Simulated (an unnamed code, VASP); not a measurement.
**PrBi in two plane-wave programs**

One calculation is typed for both programs; each brings its own data sets and cutoff. How far apart do they land?

Method: plane waves, with VASP 6.6.1 beside it; relaxation of cell and atoms at PBEsol, in the unnamed code.

The database entry behind the starting cell differs from later determinations by our own check (0.1 to 0.3 % short, probably kX units), so it need not match the best structure at ambient conditions.

In doubt: a part-filled 4f shell, where there is one, can sit in one of many states, so energies may not be the lowest and differences between runs may mislead; derivatives with an open 4f shell can jump between states, which bears on forces and vibrations.

## (1) The structure

The structure is cubic, space group Fm-3m (No. 225). The conventional cell has a = 6.448 Å, b = 6.448 Å, c = 6.448 Å, α = 90.00°, β = 90.00°, γ = 90.00°. Bi has 6 Pr at 3.22 Å nearest. Nearest to Pr lie 6 Bi at 3.22 Å. Farther neighbours are not listed.

## (2) VASP: relaxation of cell and atoms, PBEsol

The relaxed volume is the usual yardstick between codes: its relative difference is about their pressure difference at one cell divided by the bulk modulus.

Lines of VASP's logs that name or quote its potential files are left out.

Input file INCAR:

```
SYSTEM = PrBi
PREC = Accurate
ENCUT = 450
EDIFF = 1E-06
NELM = 150
ISMEAR = 1
SIGMA = 0.15
LREAL = .FALSE.
ALGO = Normal
GGA = PS
NBANDS = 21
ISPIN = 2
MAGMOM = 0 2
LMAXMIX = 6
AMIX = 0.2
BMIX = 1E-04
AMIX_MAG = 0.8
BMIX_MAG = 1E-04
LORBIT = 11
LWAVE = .FALSE.
LCHARG = .FALSE.
KPAR = 2
IBRION = 2
NSW = 50
ISIF = 3
EDIFFG = -0.01
```

Input file POSCAR:

```
PrBi
1.0
    0.0000000000      3.2240000000      3.2240000000
    3.2240000000      0.0000000000      3.2240000000
    3.2240000000      3.2240000000      0.0000000000
Bi Pr
1 1
Direct
    0.5000000000      0.5000000000      0.5000000000
    0.0000000000      0.0000000000      0.0000000000
```

Input file KPOINTS:

```
Automatic mesh
0
Gamma
12 12 12
0 0 0
```

PAW data sets: Bi_d and Pr (PBE family, release 64).

Launch:

```
$ mpirun -np 2 vasp_std
```

Numbers of over 12 decimals in the logs are rounded to 6 here.

What it wrote:

```text
[banner, memory and clock lines left out]
running    2 mpi-ranks, on    1 nodes
 distrk:  each k-point on    1 cores,    2 groups
 distr:  one band on    1 cores,    1 groups

 POSCAR found type information on POSCAR BiPr
 POSCAR found :  2 types and       2 ions
|                                                                             |
|               ----> ADVICE to this user running VASP <----                  |
|                                                                             |
|     You enforced a specific xc type in the INCAR file but a different       |
|     [... a line on the potential file left out ...]
|     I HOPE YOU KNOW WHAT YOU ARE DOING!                                     |
|                                                                             |

 LDA part: xc-table for (Slater+PW92), standard interpolation
 POSCAR, INCAR and KPOINTS ok, starting setup
 FFT: planning ... GRIDC
 FFT: planning ... GRID_SOFT
 FFT: planning ... GRID
 WAVECAR not read
 entering main loop
       N       E                     dE             d eps       ncg     rms          rms(c)
DAV:   1     0.279972623962E+03    0.27997E+03   -0.11665E+04  6552   0.223E+03
DAV:   2     0.216371991468E+02   -0.25834E+03   -0.25135E+03  7899   0.427E+02
DAV:   3    -0.117306896398E+02   -0.33368E+02   -0.32251E+02  9266   0.180E+02
DAV:   4    -0.135490563560E+02   -0.18184E+01   -0.17465E+01 10907   0.378E+01
DAV:   5    -0.136599993147E+02   -0.11094E+00   -0.10687E+00 10370   0.659E+00    0.297E+01
DAV:   6    -0.165373659317E+02   -0.28774E+01   -0.70725E+01  8942   0.512E+01    0.596E+01
DAV:   7    -0.120469655203E+02    0.44904E+01   -0.32453E+01 10188   0.542E+01    0.263E+01
DAV:   8    -0.120870923021E+02   -0.40127E-01   -0.72820E-01  9797   0.470E+00    0.216E+01
DAV:   9    -0.119233052947E+02    0.16379E+00   -0.32103E-01 11138   0.607E+00    0.145E+01
DAV:  10    -0.119353355225E+02   -0.12030E-01   -0.10900E-01 11086   0.207E+00    0.103E+01
DAV:  11    -0.119418649812E+02   -0.65295E-02   -0.17917E-02 10701   0.996E-01    0.924E+00
DAV:  12    -0.119461410312E+02   -0.42760E-02   -0.57598E-03 10635   0.647E-01    0.930E+00
DAV:  13    -0.116954746343E+02    0.25067E+00   -0.22137E-01  9733   0.526E+00    0.101E+01
DAV:  14    -0.119310075223E+02   -0.23553E+00   -0.66929E-02  9219   0.216E+00    0.983E+00
[...]
DAV:  31    -0.119697902929E+02   -0.12885E-03   -0.83689E-06 10393   0.378E-02    0.913E-02
DAV:  32    -0.119700271046E+02   -0.23681E-03   -0.32498E-05  9709   0.744E-02    0.375E-02
DAV:  33    -0.119700638544E+02   -0.36750E-04   -0.59853E-06  8296   0.294E-02    0.177E-02
DAV:  34    -0.119700541320E+02    0.97224E-05   -0.11101E-06  5146   0.235E-02    0.189E-02
DAV:  35    -0.119700705970E+02   -0.16465E-04   -0.16667E-06  4906   0.228E-02    0.491E-03
DAV:  36    -0.119700693313E+02    0.12657E-05   -0.25180E-07  3722   0.108E-02    0.640E-03
DAV:  37    -0.119700713291E+02   -0.19977E-05   -0.29381E-07  3514   0.106E-02    0.277E-03
DAV:  38    -0.119700719707E+02   -0.64169E-06   -0.21309E-07  3575   0.881E-03
   1 F= -.11970072E+02 E0= -.11966163E+02  d E =-.119701E+02  mag=     2.0163
 curvature:   0.00 expect dE= 0.000E+00 dE for cont linesearch  0.000E+00
 trial: gam= 0.00000 g(F)=  0.997E-63 g(S)=  0.652E-02 ort = 0.000E+00 (trialstep = 0.100E+01)
 search vector abs. value=  0.652E-02
 bond charge predicted
       N       E                     dE             d eps       ncg     rms          rms(c)
DAV:   1    -0.122757291483E+02   -0.30566E+00   -0.41792E+00  7510   0.326E+01    0.576E+00
DAV:   2    -0.120584202412E+02    0.21731E+00   -0.16024E+00  8910   0.158E+01    0.430E+00
DAV:   3    -0.119965089460E+02    0.61911E-01   -0.23922E-01  9507   0.803E+00    0.160E+00
DAV:   4    -0.119745617427E+02    0.21947E-01   -0.81529E-02  8063   0.347E+00    0.435E-01
DAV:   5    -0.119727675782E+02    0.17942E-02   -0.11689E-02 10016   0.123E+00    0.263E-01
DAV:   6    -0.119719410858E+02    0.82649E-03   -0.14610E-03 10110   0.350E-01    0.124E-01
DAV:   7    -0.119718143932E+02    0.12669E-03   -0.32138E-04 10408   0.164E-01    0.104E-01
DAV:   8    -0.119717856970E+02    0.28696E-04   -0.13540E-04 10288   0.121E-01    0.739E-02
DAV:   9    -0.119718068203E+02   -0.21123E-04   -0.88175E-05 11794   0.647E-02    0.501E-02
DAV:  10    -0.119718301086E+02   -0.23288E-04   -0.55377E-05 11000   0.663E-02    0.257E-02
DAV:  11    -0.119718305099E+02   -0.40132E-06   -0.59835E-06  8401   0.249E-02
   2 F= -.11971831E+02 E0= -.11968555E+02  d E =-.175854E-02  mag=     2.0103
 trial-energy change:   -0.001759  1 .order   -0.001985   -0.006518    0.002548
 step:   0.6867(harm=  0.7189)  dis= 0.00000  next Energy=   -11.972237 (dE=-0.216E-02)
 bond charge predicted
       N       E                     dE             d eps       ncg     rms          rms(c)
DAV:   1    -0.120037599705E+02   -0.31930E-01   -0.43216E-01  7204   0.105E+01    0.194E+00
DAV:   2    -0.119844353621E+02    0.19325E-01   -0.16146E-01  8714   0.621E+00    0.143E+00
DAV:   3    -0.119750039221E+02    0.94314E-02   -0.23849E-02  9704   0.233E+00    0.573E-01
DAV:   4    -0.119730171699E+02    0.19868E-02   -0.13027E-02  9557   0.140E+00    0.267E-01
DAV:   5    -0.119724282604E+02    0.58891E-03   -0.11872E-03  9879   0.545E-01    0.107E-01
DAV:   6    -0.119723271655E+02    0.10109E-03   -0.16949E-04  9134   0.126E-01    0.361E-02
DAV:   7    -0.119723050920E+02    0.22073E-04   -0.75893E-05 11687   0.689E-02    0.201E-02
DAV:   8    -0.119723032773E+02    0.18147E-05   -0.15517E-05 10205   0.389E-02    0.181E-02
DAV:   9    -0.119723044687E+02   -0.11915E-05   -0.10154E-05 10887   0.250E-02    0.644E-03
DAV:  10    -0.119723043757E+02    0.93047E-07   -0.94369E-07  4280   0.994E-03
   3 F= -.11972304E+02 E0= -.11968833E+02  d E =-.223240E-02  mag=     2.0123
 curvature:  -0.35 expect dE=-0.206E-06 dE for cont linesearch -0.206E-06
 trial: gam=-0.00935 g(F)=  0.107E-58 g(S)=  0.580E-06 ort = 0.615E-04 (trialstep = 0.937E+00)
 search vector abs. value=  0.152E-09
 reached required accuracy - stopping structural energy minimisation
```

OUTCAR, selected parts (step 2):

```text
ion  position               nearest neighbor table
   1  0.500  0.500  0.500-   2 3.22   2 3.22   2 3.22   2 3.22   2 3.22   2 3.22
   2  0.000  0.000  0.000-   1 3.22   1 3.22   1 3.22   1 3.22   1 3.22   1 3.22

  LATTYP: Found a face centered cubic cell.
 ALAT       =     6.4480000000

 Subroutine GETGRP returns: Found 48 space group operations
 (whereof 48 operations were pure point group operations)

The static configuration has the point symmetry O_h .

 Found     72 irreducible k-points:

   k-points           NKPTS =     72   k-points in BZ     NKDIM =     72   number of bands    NBANDS=     21

   dimension x,y,z NGX =    32 NGY =   32 NGZ =   32
   dimension x,y,z NGXF=    64 NGYF=   64 NGZF=   64

   ENCUT  =  450.0 eV  33.07 Ry    5.75 a.u.   7.89  7.89  7.89*2*pi/ulx,y,z

   NELECT =      28.0000    total number of electrons

 k-points in reciprocal lattice and weights: Automatic mesh
   0.00000000  0.00000000  0.00000000       0.001
   0.08333333  0.00000000  0.00000000       0.005
   0.16666667  0.00000000  0.00000000       0.005
   0.25000000  0.00000000  0.00000000       0.005
   0.33333333  0.00000000  0.00000000       0.005
   0.41666667  0.00000000  0.00000000       0.005
   0.50000000  0.00000000  0.00000000       0.002
   0.08333333  0.08333333  0.00000000       0.003
   0.16666667  0.08333333  0.00000000       0.014
[...]
-0.33333333  0.50000000  0.16666667       0.007
  -0.25000000  0.50000000  0.25000000       0.003

 average (electrostatic) potential at core
       1-103.3786       2 -73.3799

 E-fermi :   6.1478

 spin component 1
 k-point     1 :       0.0000    0.0000    0.0000
  band No.  band energies     occupation
    ...
      9     -11.7223      1.00000
     10      -4.5368      1.00000
     11       5.7664      1.00095
     12       5.7664      1.00095
     13       5.7664      1.00095
     14       6.1567      0.45022
     15       6.1567      0.45022
     16       6.1567      0.45020
     17       6.4243     -0.01282
     18       7.4123     -0.00000
    ...

 k-point     2 :       0.0833    0.0000    0.0000
  band No.  band energies     occupation
    ...
     11       5.5561      1.00000
     12       5.6986      1.00010
     13       5.6986      1.00010
     14       6.1449      0.51620
     15       6.1450      0.51618
     16       6.1571      0.44780
     17       6.4162     -0.01485
     18       7.0237     -0.00000
     19       7.2453     -0.00000
     20       7.2453     -0.00000
    ...

 k-point     3 :       0.1667    0.0000    0.0000
  band No.  band energies     occupation
    ...
     11       4.8865      1.00000
     12       5.4769      1.00000
     13       5.4769      1.00000
     14       6.1179      0.66506
     15       6.1179      0.66504
     16       6.1583      0.44119
     17       6.3859     -0.02367
     18       6.6655     -0.00001
     19       6.8149     -0.00000
     20       6.8149     -0.00000
    ...

 k-point     4 :       0.2500    0.0000    0.0000
  band No.  band energies     occupation
    ...
     11       4.0347      1.00000
     12       5.1381      1.00000
     13       5.1381      1.00000
     14       6.0891      0.80465
     15       6.0891      0.80464
     16       6.1599      0.43224
     17       6.3469     -0.03406
     18       6.5734     -0.00023
     19       6.5761     -0.00020
     20       6.5761     -0.00020
    ...

 k-point     5 :       0.3333    0.0000    0.0000
  band No.  band energies     occupation
    ...
     11       3.2867      1.00000
     12       4.8117      1.00000
     13       4.8117      1.00000
     14       6.0670      0.89066
     15       6.0670      0.89066
     16       6.1615      0.42313
     17       6.3294     -0.03543
     18       6.4735     -0.00443
     19       6.4735     -0.00443
     20       6.5611     -0.00034
    ...

 k-point     6 :       0.4167    0.0000    0.0000
  band No.  band energies     occupation
    ...
     11       2.7779      1.00000
     12       4.5908      1.00000
     13       4.5908      1.00000
     14       6.0536      0.93229
     15       6.0536      0.93228
     16       6.1625      0.41738
     17       6.3277     -0.03535
     18       6.4313     -0.01122
     19       6.4313     -0.01122
     20       6.5663     -0.00029
    ...

  Total       -0.0028323     -0.0028323     -0.0028323      0.0000000      0.0000000     -0.0000000
  in kB       -0.0687262     -0.0687262     -0.0687262      0.0000000      0.0000000     -0.0000000
  external PRESSURE =      -0.0687262 kB  Pullay stress =       0.0000000 kB

  energy-cutoff  :      450.00
  volume of cell :       66.03
      direct lattice vectors                 reciprocal lattice vectors
     0.000000000  3.207972671  3.207972671    -0.155861677  0.155861677  0.155861677
     3.207972671  0.000000000  3.207972671     0.155861677 -0.155861677  0.155861677
     3.207972671  3.207972671  0.000000000     0.155861677  0.155861677 -0.155861677

 POSITION                                       TOTAL-FORCE (eV/Angst)
 -----------------------------------------------------------------------------------
      3.20797      3.20797      3.20797         0.000000      0.000000     -0.000000
      0.00000      0.00000      0.00000        -0.000000     -0.000000      0.000000
 -----------------------------------------------------------------------------------
    total drift:                                0.000000     -0.000000      0.000000

  FREE ENERGIE OF THE ION-ELECTRON SYSTEM (eV)
  ---------------------------------------------------
  free  energy   TOTEN  =       -11.9723043757 eV

  energy  without entropy=      -11.9618902977  energy(sigma->0) =      -11.96883302

 reached required accuracy - stopping structural energy minimisation

 total charge
# of ion       s       p       d       f       tot
--------------------------------------------------
    1        1.434   1.732   9.884   0.000  13.051
    2        1.948   5.338   0.511   2.131   9.927
--------------------------------------------------
tot          3.382   7.070  10.395   2.131  22.978

 magnetization (x)
# of ion       s       p       d       f       tot
--------------------------------------------------
    1       -0.004  -0.073   0.004   0.000  -0.074
    2       -0.014  -0.041   0.023   1.967   1.935
--------------------------------------------------
tot         -0.019  -0.114   0.027   1.967   1.862

[... 6 further parts left out ...]
```

The cell holds one magnetic atom, so no antiferromagnetic order fits into it. Without U or exact exchange, f electrons of an open shell come out too delocalised. The run keeps the 48 symmetry operations of its start, so it cannot find a distortion of lower symmetry.

(Continued in part 2 of 2.)

[Lines on the potential files, build, host, timing and source positions are cut from VASP's logs without a mark.]

[Logs are printed without paths, hosts, clocks, repeated set-up lines and the standing remarks that a program may print on its own settings, such as how far it seeks lower states.]

[Hosts, paths, dates, database ids (printed as entryN), source tags and the programs' standing remarks are cut or masked in the printed files.]
